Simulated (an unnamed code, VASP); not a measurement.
**Cross-check of Co3Mo between VASP and the unnamed code**

Aim: how closely do two programs agree when they are given the same cell, functional and k mesh? The cell is taken from a series of runs on this material, whose earlier steps may have relaxed, scaled, displaced or heated it; both programs get it as it stands.

Calculated with the unnamed code; plane waves, with VASP 6.6.1 beside it; RPBE.

## 1. Set-up

The structure is hexagonal, space group P6_3/mmc (No. 194). The conventional cell has a = 5.124 Å, b = 5.124 Å, c = 4.112 Å, α = 90.00°, β = 90.00°, γ = 120.00°. Nearest to Co lie 8 Co at 2.50 to 2.62 Å and 4 Mo at 2.55 to 2.56 Å. Mo has 12 Co at 2.55 to 2.56 Å nearest. Farther neighbours are not listed.

## 2. The unnamed code: relaxation of cell and atoms, RPBE

The unnamed code runs on its default PAW (the set named soft_2) files.

The relaxed volume is the usual yardstick between codes: in a stiff, nearly cubic crystal its relative difference is about their pressure difference at one cell divided by the bulk modulus.

input.yaml

```yaml
crystal:
  lattice:
    - [5.1245, 0.0, 0.0]
    - [-2.56225, 4.4379471817, 0.0]
    - [0.0, 0.0, 4.1125]
  atoms:
    - { symbol: Co, position: [0.8373, 0.6746, 0.25], spin: 3.0 }
    - { symbol: Co, position: [0.1627, 0.8373, 0.75], spin: 3.0 }
    - { symbol: Co, position: [0.3254, 0.1627, 0.25], spin: 3.0 }
    - { symbol: Co, position: [0.1627, 0.3254, 0.75], spin: 3.0 }
    - { symbol: Co, position: [0.8373, 0.1627, 0.25], spin: 3.0 }
    - { symbol: Co, position: [0.6746, 0.8373, 0.75], spin: 3.0 }
    - { symbol: Mo, position: [0.3333333333, 0.6666666667, 0.25] }
    - { symbol: Mo, position: [0.6666666667, 0.3333333333, 0.75] }
kpoints:
  mp_grid: { grid: [9, 9, 8] }
hamiltonian:
  xc: rpbe
scf:
  occupations: { method: gaussian, width: 0.1 }
output:
  forces: true
  stress: true
  eigenvalues: true
  populations: true
magnetization:
  spin_polarized: true
relax:
  adjacent_minimum: "off"
  f_tol: 0.005
  max_steps: 60
  cell: { stress_tol: 0.03 }
```

On the command line:

```
$ dft run input.yaml --threads 4 --pin off --max-ram 16384MiB --backend cpu --events-out ev --progress --plain --runs-dir out
```

Numbers of over 12 decimals in the logs are rounded to 6 here.

What it wrote:

```text
Engine: dft, aarch64-unknown-linux-gnu
Pseudopotentials: kind: paw
Pseudopotential: Co, paw, valence charge 17, recommended cutoff 420 eV (normal), Co.paw
Pseudopotential: Mo, paw, valence charge 14, recommended cutoff 420 eV (normal), Mo.paw
Functional definition: RPBE
  parameter kappa = 0.804
  parameter beta = 0.066725
  exchange = rpbe_x(kappa = kappa, mu = beta*pi^2/3)
  correlation = pbe_c(beta = beta)
Crystal: 8 atoms, lattice volume = 93.528 Å³
Basis set: ecut = 420 eV, 1843 PW (Γ), exchange–correlation on 72×72×60 points (8 copies of the dense FFT grid, shifted against one another)
Bands: 89, of which v1, the nominal top of the filled ones, is band 65 counted from 1 (64 counted from 0)
Symmetry: 24 space group operations
Space group: P63/mmc (ITA 194), of the structure as read, at distance tolerance 4.5e-5 Å
Magnetic group: BNS 194.263 (UNI 1493), of the structure as read, at distance tolerance 4.5e-5 Å
k-points: 60 of 648
Non-local potential: Co, projectors of the file, l = 0: 3, l = 1: 2, l = 2: 3, l = 3: 1
Non-local potential: Mo, projectors of the file, l = 0: 3, l = 1: 2, l = 2: 2, l = 3: 1
PAW form: soft (Blöchl's): semilocal exchange-correlation on the pseudo side does not see the compensation charge
PAW frozen core: Co, regenerated for the run's functional, and the local potential with it (the file was generated under x = pbe(κ = 0.804, μ = 0.219515), c = pbe(β = 0.066725))
PAW frozen core: Mo, regenerated for the run's functional, and the local potential with it (the file was generated under x = pbe(κ = 0.804, μ = 0.219515), c = pbe(β = 0.066725))
PAW one-centre angular grid: Co, 590 points (default); XC on 64 Gauss nodes
PAW one-centre angular grid: Mo, 590 points (default); XC on 64 Gauss nodes
Initial density: superposition of atomic densities (chi_scale 0.1, normalization cell)
Starting moments: Σ|m| = 18 μB on 6 of 8 sites
Initial wavefunctions: pseudopotential atomic-orbital guess
Functional: x = rpbe, c = pbe(β = 0.066725)
SCF iter   1: F=—  HF=-40705.304444 eV  |F-HF|=—  |Δ(HF+E_count)|=         —  Δρ=1.11e-1 (↑1.11e-1 ↓5.30e-2)  dr2=1.15e1  dr2_m=3.60e0  M=11.946 μB ∫|m|=13.849 μB  β_m=0.30  ethr=3.10e-3  ⟨swp⟩=5.4  Hψ=34048  notcnv=0  defer=136
Mixer restart at iter 1: flushing history
preconditioner: auto → Kerker (q_TF=auto, 2.882 Å⁻¹)  [metal: Δε(μ)=0.003 eV  Ē_g=13.424 eV  σ=0.100 eV  W_gap=0.01  n_scr=32 (ndim 8)  ℏωp=33.9 eV  f_vac=0.000  D(μ)=10.09/eV (n_scr^D=136)]
spin=Collinear: Kerker preconditioning applied to the charge; magnetization (m = ρ↑ − ρ↓) channel mixes plain (no charge-response kernel on spin).
SCF iter   2: F=—  HF=-40704.223413 eV  |F-HF|=—  |Δ(HF+E_count)|=    1.08e0  Δρ=7.25e-2 (↑7.25e-2 ↓6.48e-2)  dr2=6.06e0  dr2_m=3.17e0  M=11.040 μB ∫|m|=13.104 μB  β_m=0.65  ethr=3.10e-3  ⟨swp⟩=2.9  Hψ=18288  notcnv=0  defer=1351
SCF iter   3: F=—  HF=-40708.904096 eV  |F-HF|=—  |Δ(HF+E_count)|=    4.68e0  Δρ=6.24e-2 (↑6.24e-2 ↓5.16e-2)  dr2=5.07e-1  dr2_m=2.70e0  M=8.646 μB ∫|m|=11.379 μB  β_m=0.82  ethr=3.10e-3  ⟨swp⟩=2.2  Hψ=16969  notcnv=0  defer=1351
SCF iter   4: F=—  HF=-40711.233264 eV  |F-HF|=—  |Δ(HF+E_count)|=    2.33e0  Δρ=6.56e-2 (↑3.39e-2 ↓6.56e-2)  dr2=1.36e0  dr2_m=2.04e0  M=5.391 μB ∫|m|=9.078 μB  β_m=0.09  ethr=3.90e-4  ⟨swp⟩=2.2  Hψ=18178  notcnv=0  defer=1416
SCF iter   5: F=—  HF=-40711.770057 eV  |F-HF|=—  |Δ(HF+E_count)|=   5.37e-1  Δρ=4.60e-2 (↑4.60e-2 ↓2.94e-2)  dr2=1.34e-1  dr2_m=1.18e0  M=4.650 μB ∫|m|=8.198 μB  β_m=0.61  ethr=3.90e-4  ⟨swp⟩=2.1  Hψ=17355  notcnv=0  defer=1416
SCF iter   6: F=—  HF=-40712.540217 eV  |F-HF|=—  |Δ(HF+E_count)|=         —  Δρ=3.94e-2 (↑3.94e-2 ↓2.63e-2)  dr2=1.08e-1  dr2_m=9.10e-1  M=2.013 μB ∫|m|=3.968 μB  β_m=1.00  ethr=1.03e-4  ⟨swp⟩=2.4  Hψ=19003  notcnv=0  defer=1463
Mixer restart at iter 6: flushing history
SCF iter   7: F=—  HF=-40712.525572 eV  |F-HF|=—  |Δ(HF+E_count)|=   1.46e-2  Δρ=6.42e-3 (↑4.83e-3 ↓6.42e-3)  dr2=1.94e-2  dr2_m=2.17e-2  M=2.035 μB ∫|m|=3.612 μB  β_m=0.61  ethr=3.85e-5  ⟨swp⟩=2.0  Hψ=19897  notcnv=0  defer=1463
SCF iter   8: F=—  HF=-40712.514987 eV  |F-HF|=—  |Δ(HF+E_count)|=   1.06e-2  Δρ=7.28e-3 (↑7.28e-3 ↓8.28e-4)  dr2=5.22e-2  dr2_m=1.13e-2  M=2.027 μB ∫|m|=3.501 μB  β_m=0.79  ethr=1.49e-5  ⟨swp⟩=2.0  Hψ=19788  notcnv=0  defer=1463
SCF iter   9: F=—  HF=-40712.513837 eV  |F-HF|=—  |Δ(HF+E_count)|=   1.15e-3  Δρ=4.85e-3 (↑1.41e-3 ↓4.85e-3)  dr2=1.08e-2  dr2_m=3.77e-3  M=2.009 μB ∫|m|=3.428 μB  β_m=0.78  ethr=1.49e-5  ⟨swp⟩=2.0  Hψ=18976  notcnv=0  defer=1463
SCF iter  10: F=—  HF=-40712.512036 eV  |F-HF|=—  |Δ(HF+E_count)|=   1.80e-3  Δρ=2.95e-3 (↑1.89e-3 ↓2.95e-3)  dr2=1.50e-2  dr2_m=2.58e-4  M=1.988 μB ∫|m|=3.342 μB  β_m=0.89  ethr=8.29e-6  ⟨swp⟩=2.0  Hψ=15644  notcnv=0  defer=1463
[...]
SCF iter   7: F=—  HF=-40712.514974 eV  |F-HF|=—  |Δ(HF+E_count)|=   6.98e-8  Δρ=3.30e-7 (↑2.24e-7 ↓3.30e-7)  dr2=3.33e-10  dr2_m=4.04e-12  M=1.984 μB ∫|m|=3.344 μB  β_m=0.89  ethr=1.00e-12  ⟨swp⟩=2.3  Hψ=14056  notcnv=0
SCF iter   8: F=—  HF=-40712.514974 eV  |F-HF|=—  |Δ(HF+E_count)|=  1.75e-10  Δρ=1.08e-7 (↑6.48e-8 ↓1.08e-7)  dr2=2.26e-11  dr2_m=4.63e-13  M=1.984 μB ∫|m|=3.344 μB  β_m=0.95  ethr=1.00e-12  ⟨swp⟩=1.3  Hψ=10911  notcnv=0
SCF iter   9: F=-40712.514974 eV  HF=-40712.514974 eV  |F-HF|=2.91e-11  |Δ(HF+E_count)|=  7.28e-12  Δρ=8.06e-8 (↑6.46e-8 ↓8.06e-8)  dr2=2.31e-11  dr2_m=8.82e-14  M=1.984 μB ∫|m|=3.344 μB  ethr=1.00e-12  ⟨swp⟩=4.0  Hψ=39955  notcnv=0
SCF 4 converged in 9 iterations: F = -40712.514974 eV  dr2 = 2.31e-11
  greatest PAW one-centre occupation: 1.000 electrons in one spin orbital (limit 2), on the Co atom at site 5 (counted from 0), in its partial waves of l = 0
relax step   4: F+E_penalty+E_count = -40712.51497390 eV  Δ(F+E_penalty+E_count) = -3.698e-4 eV  max|allowed force component| = 2.152e-3 eV/Å  Δτ_max = 0.0000 Å  P = -0.009 GPa  Ω = 94.018 Å³  stress off target by 2.28e-2 GPa  SCF on the basis re-selected at this cell (its energy is not comparable with the rows above)  (9 SCF iters)
basis re-selected at this cell: Δ(F+E_penalty+E_count) = -3.698e-4 eV, ΔP = +0.004 GPa vs the last step (what re-selecting the basis moved, of the pressure what is left beyond the Pulay correction that the steps carried, after the strain that the cell walked since its last selection, with what the two solves' SCF thresholds leave and, on support functions, any second-order correction that the steps lacked; it is no m [...]
SCF converged after 9 iterations
Magnetization: 1.9838 μB (65.9919 up, 64.0081 down)
Absolute magnetization: 3.3456 μB (∫|ρ↑−ρ↓|, with the PAW one-centre terms)
Spin contamination: 0.0945 ħ² per cell (⟨S²⟩ above its minimum at these occupations)
Per-site moments (μB) at R_I (Å): [(0.440123, 1.032782), (0.440123, 1.032782), (0.440123, 1.032782), (0.440123, 1.032782), (0.440123, 1.032782), (0.440123, 1.032782), (-0.187516, 1.055108), (-0.187516, 1.055108)]
Free energy (F): -40712.514974 eV
Harris-Foulkes:  -40712.514974 eV  (|F-HF|=2.91e-11)
Internal energy: -40712.491787 eV  (E = F + TS)
E sigma→0 (E₀):  -40712.503380 eV
Entropy (-TS):   -0.023187 eV (-2.898 meV/atom)
Fermi energy:    20.086059 eV
--- Per-component energies (eV) ---
  E_band       = -1464.876077
  E_kinetic    = 3614.088940
  E_local      = -19061.695164  (includes V_loc(G=0)·N_el)
  E_nonlocal   = 2993.228775
  E_hartree    = 7947.435470
  E_xc         = -1326.284317
  E_vxc        = -1693.903345  (∫ρ·V_xc dr)
  E_paw        = -15532.061024  (= ΣΔE_a)
  E_vpaw       = -3211.466370  (= ΣTr[D̂ρ^β])
  E_aug_tail   = 0.000736  (compensation charges beyond the density's cutoff)
  E_ewald      = -19346.745119
  E_core_change = -0.460084  (= ΣΔE_core)
  E_smearing   = -0.023187  (= −TS)
  E_closure    = -0.000000  (closes the sum)
  Σ components = -40712.514974   (vs F -40712.514974, Δ=0.00e0)
--- Forces (eV/Å), atoms counted from 1 ---
  atom   1  Co    -0.00000000     0.00215211     0.00000000
  atom   2  Co    -0.00186378     0.00107605     0.00000000
  atom   3  Co    -0.00186378    -0.00107605     0.00000000
  atom   4  Co    -0.00000000    -0.00215211     0.00000000
  atom   5  Co     0.00186378    -0.00107605     0.00000000
  atom   6  Co     0.00186378     0.00107605     0.00000000
  atom   7  Mo     0.00000000     0.00000000     0.00000000
  atom   8  Mo     0.00000000    -0.00000000     0.00000000
  max |Σ_I F_I| component: 2.56e-17 eV/Å
--- Stress (GPa, compression-positive) ---
       -0.001873      -0.000000       0.000000
        0.000000      -0.001873       0.000000
        0.000000       0.000000      -0.022813
  P = ⅓ Tr σ = -0.0089 GPa (-0.089 kbar)
--- Band table (eV; the first three rows and the last of 120) ---
  k-point 0 ↑: bands = [... 61 lower, 18.9476, 19.8599, 19.9764, 20.0094, 20.5719, 21.0341, 21.0341, 21.0760, ... 20 higher]
  k-point 1 ↑: bands = [... 61 lower, 19.1583, 19.8356, 19.8990, 20.0043, 20.0618, 21.0039, 21.0039, 21.0748, ... 20 higher]
  k-point 2 ↑: bands = [... 61 lower, 19.7476, 19.7476, 19.8929, 19.9896, 20.0912, 20.9087, 20.9087, 20.9891, ... 20 higher]
  k-point 59 ↓: bands = [... 61 lower, 19.2919, 19.3566, 19.3566, 20.3855, 20.3855, 20.8185, 20.8185, 20.9538, ... 20 higher]
--- Relaxed structure (3 steps of the walk, 3 accepted, 1 SCFs on fresh bases) ---
  F+E_penalty+E_count = -40712.51497390 eV   max|allowed force component| = 2.152e-3 eV/Å   (the final SCF, on the basis selected at the relaxed cell)
  cell:  # Å, volume = 94.0182 Å³
    - [5.137050, 0.0, 0.0]
    - [-2.568525, 4.448816, 0.0]
    - [0.0, 0.0, 4.113899]
  atoms:
    - { symbol: Co, position: [0.837539, 0.675078, 0.25] }
    - { symbol: Co, position: [0.162461, 0.837539, 0.750000] }
    - { symbol: Co, position: [0.324922, 0.162461, 0.25] }
    - { symbol: Co, position: [0.162461, 0.324922, 0.750000] }
    - { symbol: Co, position: [0.837539, 0.162461, 0.25] }
    - { symbol: Co, position: [0.675078, 0.837539, 0.750000] }
    - { symbol: Mo, position: [0.333333, 0.666667, 0.25] }
    - { symbol: Mo, position: [0.666667, 0.333333, 0.750000] }
--- Löwdin populations: 8 sites ---
  site symbol       q [e]    m [muB]
     0     Co     16.7223     0.4408
     1     Co     16.7223     0.4408
     2     Co     16.7223     0.4408
     3     Co     16.7223     0.4408
     4     Co     16.7223     0.4408
     5     Co     16.7223     0.4408
     6     Mo     14.1593    -0.2752
     7     Mo     14.1593    -0.2752
  spilling = 0.010368 (of n_electrons = 130.000000)
```

The job ended after 1.9 min (4 threads of Arm Neoverse V1, shared host; peak memory 1.1 GiB).

[end of part 1 of 2]

[Lines on the potential files, build, host, timing and source positions are cut from VASP's logs without a mark.]

[Logs are printed without paths, hosts, clocks, repeated set-up lines and the standing remarks that a program may print on its own settings, such as how far it seeks lower states.]

[Hosts, paths, dates, database ids (printed as entryN), source tags and the programs' standing remarks are cut or masked in the printed files.]

[VASP runs that did not converge can be left out without a line of their own.]
